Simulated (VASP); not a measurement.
Write the native input for VASP 6.6.1 that does the following.

```yaml
Task: single point
Functional: PBE
Potentials_or_basis: VASP PAW PBE potentials, release 64 (Mg, Sb, Sr_sv)
Cutoff: 520 eV
k_mesh: 2 × 2 × 2
Occupations: fermi-dirac, width 0.1 eV
Spin: no spin polarisation
Dipole_correction: no
Further_INCAR_settings: LREAL = Auto; ALGO = Fast; EDIFF = 1e-07; NBANDS = 62
```

The structure of Sr4Mg7Sb8 (a cell with a defect) lies in POSCAR:

```
Sr4Mg7Sb8
1.0
    9.3223553800      0.0000008000      0.0000000000
   -4.6611780000      8.0733964000      0.0000000000
    0.0000000000      0.0000000000      7.7653230000
Mg Sb Sr
7 8 4
Direct
    0.1659776608      0.3333579492      0.6279855970
    0.3346739134      0.1646719257      0.3715446222
    0.1545738784      0.8276595803      0.6225786101
    0.3346627151      0.6707349007      0.3715465538
    0.6716891394      0.3447679669      0.6225765496
    0.8285971128      0.1646651881      0.3715483567
    0.6716785261      0.8276467711      0.6225746180
    0.1659754855      0.3333551004      0.2560592779
    0.3338226767      0.1655213824      0.7448896846
    0.1577005433      0.8292198899      0.2568050292
    0.3338179840      0.6690400750      0.7448921313
    0.6701217251      0.3416365712      0.2568015522
    0.8302964270      0.1655116719      0.7448917450
    0.6701115279      0.8292190959      0.2568023249
    0.8326479246      0.6666928102      0.7562009977
   -0.0012648634     -0.0011281496      0.0010102606
   -0.0012627143      0.5005991036      0.0010085865
    0.4993091768      0.0000260857      0.0001420417
    0.5004636664      0.5006020266      0.0010127074
```

These files were run (other wordings do the same):

INCAR

```
SYSTEM = Sr4Mg7Sb8
PREC = Accurate
ENCUT = 520
EDIFF = 1E-7
ISMEAR = -1
SIGMA = 0.1
LREAL = Auto
LASPH = .TRUE.
NELM = 100
ALGO = Fast
ISIF = 2
LWAVE = .FALSE.
LCHARG = .FALSE.
GGA = PE
NBANDS = 62
```

KPOINTS

```
regular mesh
0
G
  2 2 2
  0 0 0
```

Potentials or basis: VASP PAW PBE potentials, release 64 (Mg, Sb, Sr_sv).

Run with:

```sh
$ cat potpaw_PBE.64/Mg/POTCAR potpaw_PBE.64/Sb/POTCAR potpaw_PBE.64/Sr_sv/POTCAR > POTCAR
$ mpirun -np 1 vasp_std > vasp.out
```

It gave:

| Property | Result |
| --- | --- |
| Pressure | 1.7 GPa |
| Largest force | 0.005 eV/Å |
| Band gap on the k mesh | none (metal or under the smearing width) |

Caveat: the k mesh is coarse (spacing up to 0.40 Å⁻¹), so the values aren't converged.

It took 5.3 min on 1 thread of AMD EPYC 9R45 (Zen 5), with other jobs on the host, peak memory 0.58 GiB.
